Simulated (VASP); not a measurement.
A run of VASP 6.6.1 is set up as follows.

File POSCAR:

```
PbAu2
1.0
    0.0000000000      4.1013180866      4.1013180866
    4.1013180866      0.0000000000      4.1013180866
    4.1013180866      4.1013180866      0.0000000000
Pb Au
2 4
Direct
    0.5000000000      0.5000000000      0.5000000000
    0.7500000000      0.7500000000      0.7500000000
    0.1250000000      0.1250000000      0.1250000000
    0.6250000000      0.1250000000      0.1250000000
    0.1250000000      0.1250000000      0.6250000000
    0.1250000000      0.6250000000      0.1250000000
```

INCAR.step1

```
SYSTEM = PbAu2
PREC     = Accurate       ! precision mode
ENCUT    = 520            ! plane-wave cutoff, eV
ISMEAR   = 0              ! smearing method
SIGMA    = 0.02           ! smearing width, eV
LREAL    = .FALSE.        ! projectors in reciprocal space
LASPH    = .TRUE.         ! aspherical terms in the spheres
NELM     = 60             ! most SCF steps
NBANDS   = 45             ! bands
GGA      = PE             ! functional
ALGO     = Normal         ! electronic algorithm
EDIFF    = 1E-4           ! SCF threshold, eV
LWAVE    = .TRUE.         ! write WAVECAR
LCHARG   = .FALSE.        ! write CHGCAR
```

The input INCAR.step2:

```
SYSTEM = PbAu2
PREC     = Accurate       ! precision mode
ENCUT    = 520            ! plane-wave cutoff, eV
EDIFF    = 1E-6           ! SCF threshold, eV
ISMEAR   = 0              ! smearing method
SIGMA    = 0.02           ! smearing width, eV
LREAL    = .FALSE.        ! projectors in reciprocal space
LASPH    = .TRUE.         ! aspherical terms in the spheres
NELM     = 60             ! most SCF steps
ALGO     = Normal         ! electronic algorithm
ISIF     = 2              ! what is computed and relaxed
LWAVE    = .FALSE.        ! write WAVECAR
LCHARG   = .FALSE.        ! write CHGCAR
METAGGA  = R2SCAN         ! meta-GGA
LMIXTAU  = .TRUE.       
NBANDS   = 45             ! bands
ISTART   = 1
```

File KPOINTS:

```
Automatic mesh
0
G
  8 8 8
  0 0 0
```

Potentials or basis: VASP PAW PBE potentials, release 64 (Pb_d, Au).

The run is started by

```bash
$ cat potpaw_PBE.64/Pb_d/POTCAR potpaw_PBE.64/Au/POTCAR > POTCAR
$ cp INCAR.step1 INCAR
$ mpirun -np 1 vasp_std > vasp.out
$ cp INCAR.step2 INCAR
$ mpirun -np 1 vasp_std > vasp.out
```

Task: Predict the pressure.

Result: -4.7 GPa.

Caveat: the cell stands under tension; the PAW data sets were made with another functional, which shifts forces and pressure a little.

The r2SCAN single point behind this (6 atoms in its input) took 26 min on one MPI rank of Intel Xeon 8259CL. The host was shared, so the time is rough.
